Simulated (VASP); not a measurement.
# Li16Te8O23 (a cell with a defect) in VASP: further runs

The runs below take Li16Te8O23 (a cell with a defect) through single point, with PBEsol.

Program: VASP 6.6.1. These are calculated values, not measurements. Logs are shortened: lines on timing, memory, paths and dates and some standing lists are left out, and cuts for length are marked.

## 1. The cell of the first run

The cell holds a defect, 47 atoms: a = 10.792 Å, b = 10.792 Å, c = 12.982 Å, α = 92.29°, β = 92.29°, γ = 123.51°.

## 2. Single point, PBEsol

INCAR reads:

```
PREC     = Accurate       # precision mode
ENCUT    = 520            # plane-wave cutoff, eV
EDIFF    = 1E-6           # SCF threshold, eV
ISMEAR   = -1             # smearing method
SIGMA    = 0.01           # smearing width, eV
LREAL    = Auto         
LASPH    = True           # aspherical terms in the spheres
NELM     = 60             # most SCF steps
ALGO     = Normal         # electronic algorithm
ISIF     = 2              # what is computed and relaxed
LWAVE    = False          # write WAVECAR
LCHARG   = False          # write CHGCAR
GGA      = PS             # functional
NBANDS   = 146            # bands
```

KPOINTS reads:

```
regular mesh
0
Gamma
  1 1 1
```

POSCAR reads:

```
Li16Te8O23
1.0
    5.1067502700     -9.5069718900     -0.0055815400
    5.1067502700      9.5069718900     -0.0055815400
   -1.0816704800      0.0000000000     12.9371178000
Li Te O
16 8 23
Direct
    0.1888897452      0.0278995270      0.0593929483
    0.0282976499      0.1883405926      0.0591330632
    0.4703432006      0.3115782478      0.9272837040
    0.3119628870      0.4698924458      0.9270374937
    0.1749966992      0.5192694031      0.0700258964
    0.0297595926      0.6773478225      0.0656601786
    0.4786195014      0.8223351896      0.9263085352
    0.3194928984      0.9743001621      0.9248053578
    0.6777349648      0.0292719070      0.0654104159
    0.5197160621      0.1745335304      0.0702156168
    0.9747257626      0.3190556935      0.9246248297
    0.8228131335      0.4782343603      0.9265951967
    0.6711081071      0.4836819278      0.0639042237
    0.4841725222      0.6706361321      0.0635969851
    0.9814470913      0.8182621975      0.9167114464
    0.8186103533      0.9809816578      0.9164194002
    0.3520867410      0.3517694702      0.1719111561
    0.1358684026      0.1353126064      0.8262773035
    0.3651713697      0.8676588869      0.1689859823
    0.1353586531      0.6322369092      0.8306238274
    0.8682395434      0.3645731824      0.1689941725
    0.6325695853      0.1350867920      0.8306063889
    0.8809540772      0.8806522716      0.1621282993
    0.6290243421      0.6284555533      0.8374901819
    0.3168319971      0.3163233143      0.8590847226
    0.1720884943      0.1717308627      0.1356437769
    0.4807088038      0.3315128962      0.0904518267
    0.1630575435      0.0125463143      0.9097323939
    0.3319945195      0.4802801390      0.0902069756
    0.0129421836      0.1625875062      0.9094874112
    0.3167303959      0.8139115200      0.8591552883
    0.1868264021      0.6834273019      0.1393974332
    0.4919262255      0.8423366287      0.0878458927
    0.1627418369      0.5121177994      0.9166550854
    0.3343663921      0.9839715800      0.0816909950
    0.0140269834      0.6626878210      0.9138500239
    0.8142669373      0.3164157689      0.8592123801
    0.6839743727      0.1862793911      0.1393446809
    0.9844846326      0.3338891606      0.0815372760
    0.6630503767      0.0135868600      0.9136064445
    0.8428454150      0.4914677198      0.0880731584
    0.5125330246      0.1623416254      0.9168164056
    0.8106153357      0.8101102883      0.8656014741
    0.9910371766      0.8386484088      0.0816147487
    0.6606683508      0.5108148980      0.9233730517
    0.8390186389      0.9905380531      0.0813320336
    0.5111301373      0.6601894357      0.9230246639
```

Potentials or basis: VASP PAW PBE potentials, release 64 (Li_sv, Te, O).

On the command line:

```
$ cat potpaw_PBE.64/Li_sv/POTCAR potpaw_PBE.64/Te/POTCAR potpaw_PBE.64/O/POTCAR > POTCAR
$ mpirun -np 1 vasp_gam > vasp.out
```

OUTCAR:

```text
PREC = Accurate
   ENCUT = 520
   EDIFF = 1E-6
   ISMEAR = -1
   LREAL = Auto
   LASPH = True
   NELM = 60
   ISIF = 2
   GGA = PS

 ion  position               nearest neighbor table
   1  0.189  0.028  0.059-  35 1.89  26 1.90  28 1.94  44 2.02   8 2.53
   2  0.028  0.188  0.059-  39 1.89  26 1.90  30 1.94  46 2.02  11 2.53
   3  0.470  0.312  0.927-  25 1.87  42 1.90  45 2.00  27 2.11  13 2.51
   4  0.312  0.470  0.927-  25 1.87  34 1.90  47 2.00  29 2.11  14 2.50
   5  0.175  0.519  0.070-  32 1.89  39 1.94  29 1.97  34 1.99  21 3.13
   6  0.030  0.677  0.066-  32 1.88  41 1.95  36 1.96  44 2.01
   7  0.479  0.822  0.926-  31 1.88  40 1.94  47 1.96  33 2.09  14 2.49
   8  0.319  0.974  0.925-  31 1.88  28 1.95  42 1.96  35 2.03   1 2.53
   9  0.678  0.029  0.065-  38 1.88  33 1.95  40 1.96  46 2.01
  10  0.520  0.175  0.070-  38 1.89  35 1.94  27 1.97  42 1.99  19 3.13
  11  0.975  0.319  0.925-  37 1.88  30 1.95  34 1.96  39 2.03   2 2.53
  12  0.823  0.478  0.927-  37 1.88  36 1.94  45 1.97  41 2.09  13 2.49
  13  0.671  0.484  0.064-  41 1.82  27 1.85  45 1.87  12 2.49   3 2.51
  14  0.484  0.671  0.064-  33 1.82  29 1.85  47 1.87   7 2.49   4 2.50
  15  0.981  0.818  0.917-  43 1.89  36 1.90  28 1.93  44 2.14
  16  0.819  0.981  0.916-  43 1.89  40 1.90  30 1.93  46 2.14
  17  0.352  0.352  0.172-  26 1.86  29 1.88  27 1.88
  18  0.136  0.135  0.826-  25 1.86  30 1.88  28 1.88
  19  0.365  0.868  0.169-  32 1.86  35 1.87  33 1.89  10 3.13
  20  0.135  0.632  0.831-  31 1.86  34 1.88  36 1.88
  21  0.868  0.365  0.169-  38 1.86  39 1.87  41 1.89   5 3.13
  22  0.633  0.135  0.831-  37 1.86  42 1.88  40 1.88
  23  0.881  0.881  0.162-  44 1.83  46 1.83
  24  0.629  0.628  0.837-  43 1.86  47 1.88  45 1.88
  25  0.317  0.316  0.859-  18 1.86   4 1.87   3 1.87
  26  0.172  0.172  0.136-  17 1.86   1 1.90   2 1.90
  27  0.481  0.332  0.090-  13 1.85  17 1.88  10 1.97   3 2.11
  28  0.163  0.013  0.910-  18 1.88  15 1.93   1 1.94   8 1.95
  29  0.332  0.480  0.090-  14 1.85  17 1.88   5 1.97   4 2.11
  30  0.013  0.163  0.909-  18 1.88  16 1.93   2 1.94  11 1.95
  31  0.317  0.814  0.859-  20 1.86   7 1.88   8 1.88
  32  0.187  0.683  0.139-  19 1.86   6 1.88   5 1.89
  33  0.492  0.842  0.088-  14 1.82  19 1.89   9 1.95   7 2.09
  34  0.163  0.512  0.917-  20 1.88   4 1.90  11 1.96   5 1.99
  35  0.334  0.984  0.082-  19 1.87   1 1.89  10 1.94   8 2.03
  36  0.014  0.663  0.914-  20 1.88  15 1.90  12 1.94   6 1.96
  37  0.814  0.316  0.859-  22 1.86  12 1.88  11 1.88
  38  0.684  0.186  0.139-  21 1.86   9 1.88  10 1.89
  39  0.984  0.334  0.082-  21 1.87   2 1.89   5 1.94  11 2.03
  40  0.663  0.014  0.914-  22 1.88  16 1.90   7 1.94   9 1.96
  41  0.843  0.491  0.088-  13 1.82  21 1.89   6 1.95  12 2.09
  42  0.513  0.162  0.917-  22 1.88   3 1.90   8 1.96  10 1.99
  43  0.811  0.810  0.866-  24 1.86  15 1.89  16 1.89
[... 217 lines left out ...]
   POTIM  = 0.5000    time-step for ionic-motion
   TEBEG  =    0.0;   TEEND  =   0.0 temperature during run
   PSTRESS=    0.0 pullay stress
   NELECT =     234.0000    total number of electrons
   NUPDOWN=      -1.0000    fix difference up-down
   EMIN   =  10.00;   EMAX   =-10.00  energy-range for DOS
   EFERMI =   0.00;   METHOD = LEGACY
   ISMEAR =    -1;   SIGMA  =   0.01  broadening in eV -4-tet -1-fermi 0-gaus
   EFERMI_NEDOS =   21; number of points for ismear=-14 and -15
   IALGO  =     38    algorithm
   IMIX   =      4    mixing-type and parameters
     AMIX     =   0.40;   BMIX     =  1.00
     AMIX_MAG =   1.60;   BMIX_MAG =  1.00
  volume/ion in A,a.u.               =      26.72       180.35
  Fermi-wavevector in a.u.,A,eV,Ry     =   0.934993  1.766881 11.894386  0.874213
  Thomas-Fermi vector in A             =   2.061855
   LORBIT       =      0    0 simple, 1 ext, 2 COOP (PROOUT), +10 PAW based schemes
   GGA     = PS    functional components
   LHFCALC =     F    Hartree Fock is set to
   AEXX    =    0.0000 exact exchange contribution
   IVDW    =     0    specifies the selected vdW correction
   LEPSILON=     F    determine dielectric tensor
   LRPA    =     F    only Hartree local field effects (RPA)
 non-spin polarized calculation
  energy-cutoff  :      520.00
  volume of cell :     1256.07
 maximum number of plane-waves:     16883
   NGX = 41   NGY = 41   NGZ = 49

 number of electron     234.0000028 magnetization

 Free energy of the ion-electron system (eV)
  ---------------------------------------------------
  ext. energy  EPLUGINS =         0.00000000
  ---------------------------------------------------
  free energy    TOTEN  =      -255.08529650 eV

  energy without entropy =     -255.08529650  energy(sigma->0) =     -255.08529650

 E-fermi :   1.7232     XC(G=0):  -5.4530

 val. band max:        1.4495099753   @ k =   0.0000   0.0000   0.0000
 cond. band min:       1.9656317335   @ k =   0.0000   0.0000   0.0000
 fundamental gap:      0.5161217582
 Fermi energy:         1.7231579575

 k-point     1 :       0.0000    0.0000    0.0000
  band No.  band energies     occupation
      1     -43.8129      2.00000
      2     -43.8066      2.00000
      3     -43.7584      2.00000
      4     -43.7577      2.00000
      5     -43.7308      2.00000
      6     -43.7293      2.00000
[... 121 lines left out ...]
    128       3.0363      0.00000
    129       3.0923      0.00000
 [bands above 129 left out]

------------------------ aborting loop because EDIFF is reached ----------------------------------------

  FORCE on cell =-STRESS in cart. coord.  units (eV):
  Direction    XX          YY          ZZ          XY          YZ          ZX
  --------------------------------------------------------------------------------------
  -------------------------------------------------------------------------------------
  Total        4.9401670      7.7290120      1.9867680      0.0062693     -0.0002377     -0.9398053
  in kB        6.3014072      9.8587056      2.5342127      0.0079967     -0.0003032     -1.1987643
  external PRESSURE =       6.2314418 kB  Pullay stress =       0.0000000 kB

 VOLUME and BASIS-vectors are now :
 -----------------------------------------------------------------------------
  energy-cutoff  :      520.00
  volume of cell :     1256.07
      direct lattice vectors                 reciprocal lattice vectors
     5.106750270 -9.506971890 -0.005581540     0.097918572 -0.052592982  0.008186957
     5.106750270  9.506971890 -0.005581540     0.097918572  0.052592982  0.008186957
    -1.081670480  0.000000000 12.937117800     0.000084491  0.000000000  0.077304034

 POSITION                                       TOTAL-FORCE (eV/Angst)
 -----------------------------------------------------------------------------------
      1.04285     -1.53053      0.76716        -0.682452      0.264777      0.440796
      1.04235      1.52152      0.76380        -0.683232     -0.264705      0.443002
      2.99006     -1.50937     11.99201         0.080692      0.064773      0.218332
      2.98999      1.50143     11.98883         0.081107     -0.063032      0.219072
      3.46970      3.27299      0.90206        -0.000036     -0.109971      0.124539
      3.54000      6.15660      0.84551         0.114913      0.745340      0.237839
[... 39 lines left out ...]
      9.25511      1.44049      1.04199         0.981138      2.304722     -2.109471
      4.98323      1.41710     11.93474        -0.177514      0.160690     -0.468472
 -----------------------------------------------------------------------------------
    total drift:                                0.022265      0.008694     -0.011749

  FREE ENERGIE OF THE ION-ELECTRON SYSTEM (eV)
  ---------------------------------------------------
  free  energy   TOTEN  =      -255.0852965020 eV

  energy  without entropy=     -255.0852965020  energy(sigma->0) =     -255.08529650
```

Run time: 8.3 min. Hardware: 1 thread of Intel Xeon Platinum 8375C at 2.90GHz (Ice Lake), shared host; peak memory 1.1 GiB.

What came out:

```yaml
Free_energy: -255.0853 eV
Largest_force: 3.822 eV/Å
```

Forces on the atoms (eV/Å):
```
Li  -0.682  0.265  0.441
Li  -0.683 -0.265  0.443
Li   0.081  0.065  0.218
Li   0.081 -0.063  0.219
Li   0.000 -0.110  0.125
Li   0.115  0.745  0.238
Li   0.040 -0.159  0.220
Li  -0.044  0.068  0.194
Li   0.115 -0.748  0.237
Li   0.001  0.105  0.125
Li  -0.045 -0.068  0.193
Li   0.039  0.157  0.220
Li   0.444  0.607  0.479
Li   0.448 -0.605  0.479
Li  -0.115  0.185  0.755
Li  -0.116 -0.186  0.755
Te   0.225 -0.002  0.224
Te  -0.314 -0.003  0.217
Te   0.155 -0.057 -0.130
Te  -0.222  0.112  0.095
Te   0.157  0.059 -0.133
Te  -0.221 -0.106  0.095
Te  -2.140  0.007  3.167
Te   0.075  0.004  0.461
O    0.185  0.000 -0.162
O    0.523  0.000 -0.099
O   -0.159 -0.474 -0.399
O    0.218 -0.039 -0.449
O   -0.160  0.472 -0.400
O    0.217  0.041 -0.447
O    0.192  0.016 -0.131
O   -0.158 -0.179  0.007
O   -0.164  0.468 -0.062
O   -0.022  0.001 -0.132
O    0.197 -0.166 -0.123
O    0.021 -0.320 -0.423
O    0.192 -0.018 -0.133
O   -0.157  0.178  0.007
O    0.196  0.172 -0.122
O    0.021  0.314 -0.421
O   -0.163 -0.467 -0.062
O   -0.022 -0.002 -0.131
O    0.040  0.000 -0.500
O    0.981 -2.310 -2.104
O   -0.177 -0.163 -0.471
O    0.981  2.305 -2.109
O   -0.178  0.161 -0.468
```

Levels at points of the mesh, in eV from the Fermi level:
```
           k point  band 113  band 114  band 115  band 116  band 117  band 118  band 119  band 120  band 121  band 122
(0.00, 0.00, 0.00)     -3.71     -3.45     -3.29     -3.19     -0.27      0.24      0.42      0.43      0.74      0.77
```

Caveat: the k points lie up to 0.70 Å⁻¹ apart; the cutoff is under 1.25 times the usual one of these potentials, so pressure, stress and relaxed cells hold a basis-set (Pulay) error; the PAW data sets were made with another functional, which shifts forces and pressure a little; spin-orbit coupling is left out, which moves the levels of the heavy elements.

## 3. Single point, PBEsol, collinear spin, zero start

INCAR reads:

```
  PREC = Accurate
  ENCUT = 520
  EDIFF = 1E-6
  ISMEAR = -1
  SIGMA = 0.01
  LREAL = Auto
  LASPH = True
  NELM = 150
  ALGO = Normal
  ISIF = 2
  LWAVE = False
  LCHARG = False
  ISPIN = 2
  MAGMOM = 0 0 0 0 0 0 0 0 0 0 0 0 0 0 0 0 0 0 0 0 0 0 0 0 0 0 0 0 0 0 0 0 0 0 0 0 0 0 0 0 0 0 0 0 0 0 0
  LORBIT = 11
  NUPDOWN = 0.0
  GGA = PS
  NBANDS = 150
```

KPOINTS is that of step 2.

POSCAR reads:

```
Li16Te8O23
1.0
    5.1067502700     -9.5069718900     -0.0055815400
    5.1067502700      9.5069718900     -0.0055815400
   -1.0816704800      0.0000000000     12.9371178000
Li Te O
16 8 23
Direct
    0.1720048029      0.0168104351      0.0735198766
    0.0172429256      0.1715842779      0.0735797957
    0.4784730533      0.3207058962      0.9312647380
    0.3210712545      0.4779927043      0.9312664996
    0.1830121838      0.5240974622      0.0714114907
    0.0255642416      0.6816928506      0.0689970905
    0.4781195888      0.8223350628      0.9284767973
    0.3189320860      0.9772995195      0.9310113632
    0.6821440545      0.0250995484      0.0691048188
    0.5245434017      0.1825952132      0.0713835631
    0.9776853583      0.3184752191      0.9310358189
    0.8227544881      0.4776592916      0.9283727952
    0.6885021073      0.5232575575      0.0659293925
    0.5236021404      0.6879677936      0.0659117769
    0.9759113512      0.8176811980      0.9288296244
    0.8181623710      0.9754985633      0.9289336122
    0.3697943782      0.3693468218      0.1678342722
    0.1356367364      0.1352277759      0.8344464605
    0.3666732074      0.8677065629      0.1677741338
    0.1364936314      0.6334689764      0.8323193531
    0.8681228924      0.3662690656      0.1677696128
    0.6338865394      0.1359636868      0.8323355162
    0.8437221298      0.8432092276      0.1588945824
    0.6344562130      0.6340474585      0.8320061069
    0.3179358329      0.3175026889      0.8636150708
    0.1902769874      0.1898185659      0.1350224875
    0.4985968205      0.3476631303      0.0874250732
    0.1626945294      0.0120693108      0.9164642328
    0.3480166733      0.4980984637      0.0874391625
    0.0125176190      0.1622797617      0.9165134612
    0.3170324692      0.8170967664      0.8600706402
    0.1857644371      0.6848550626      0.1398542847
    0.4887816921      0.8401945996      0.0841663783
    0.1650808018      0.5131656515      0.9170218526
    0.3370979352      0.9894559925      0.0857677940
    0.0135090553      0.6618347344      0.9134481229
    0.8175097563      0.3165347388      0.8599891023
    0.6852709112      0.1853544047      0.1398894554
    0.9898444521      0.3366219064      0.0857906892
    0.6623137640      0.0130930895      0.9135592972
    0.8406710525      0.4883482217      0.0840839466
    0.5136221210      0.1646808290      0.9169905274
    0.8163824595      0.8159893743      0.8563188476
    0.9829137372      0.8295649949      0.0796180462
    0.6659538132      0.5154780279      0.9165677720
    0.8300123473      0.9824270654      0.0796971872
    0.5158328253      0.6654643569      0.9165680349
```

Potentials or basis: VASP PAW PBE potentials, release 64 (Li_sv, Te, O).

On the command line:

```
$ cat potpaw_PBE.64/Li_sv/POTCAR potpaw_PBE.64/Te/POTCAR potpaw_PBE.64/O/POTCAR > POTCAR
$ mpirun -np 1 vasp_gam > vasp.out
```

Run time: 21 min. Hardware: 1 thread of Intel Xeon Platinum 8375C at 2.90GHz (Ice Lake), shared host; peak memory 1.6 GiB.

It converged, with:

```yaml
Free_energy: -256.3646 eV
Largest_force: 0.233 eV/Å
Net_moment: 0.00 μB per cell
Valence_electrons_inside_the_program's_atomic_spheres: Li 2.09, 2.10 (each value once); Te 3.37, 3.36, 3.34 (each value once); O 5.02, 5.03, 5.04 (each value once)
```

Forces on the atoms (eV/Å):
```
Li   0.000 -0.008  0.001
Li  -0.001  0.008 -0.001
Li   0.005 -0.004  0.005
Li   0.007  0.006  0.007
Li  -0.003 -0.008 -0.005
Li   0.001  0.000 -0.004
Li  -0.001 -0.008  0.009
Li  -0.001  0.002  0.006
Li   0.001 -0.002 -0.004
Li  -0.004  0.009 -0.005
Li   0.000 -0.003  0.005
Li  -0.003  0.009  0.010
Li   0.018  0.018  0.010
Li   0.020 -0.012  0.011
Li   0.002 -0.007  0.002
Li  -0.001  0.005 -0.001
Te   0.089 -0.001  0.206
Te  -0.077  0.000 -0.219
Te   0.075 -0.003  0.210
Te  -0.074 -0.011 -0.206
Te   0.075  0.008  0.207
Te  -0.070  0.009 -0.211
Te  -0.063 -0.001  0.102
Te  -0.083  0.002 -0.208
O    0.113 -0.001  0.022
O   -0.133 -0.001 -0.043
O    0.014 -0.068 -0.056
O   -0.018 -0.067  0.068
O    0.016  0.066 -0.056
O   -0.018  0.067  0.069
O    0.116  0.005  0.022
O   -0.118 -0.002 -0.022
O    0.019 -0.059 -0.067
O   -0.018 -0.065  0.066
O    0.021  0.075 -0.072
O   -0.016  0.068  0.063
O    0.116 -0.006  0.023
O   -0.117  0.003 -0.022
O    0.021 -0.075 -0.071
O   -0.016 -0.070  0.065
O    0.018  0.060 -0.064
O   -0.018  0.063  0.065
O    0.126  0.000  0.024
O    0.012 -0.032 -0.032
O   -0.023 -0.064  0.059
O    0.015  0.031 -0.031
O   -0.022  0.065  0.060
```

Caveat: the k points lie up to 0.70 Å⁻¹ apart; the cutoff is under 1.25 times the usual one of these potentials, so pressure, stress and relaxed cells hold a basis-set (Pulay) error; the PAW data sets were made with another functional, which shifts forces and pressure a little; spin-orbit coupling is left out, which moves the levels of the heavy elements; the total moment is fixed, so each spin has its own Fermi level.
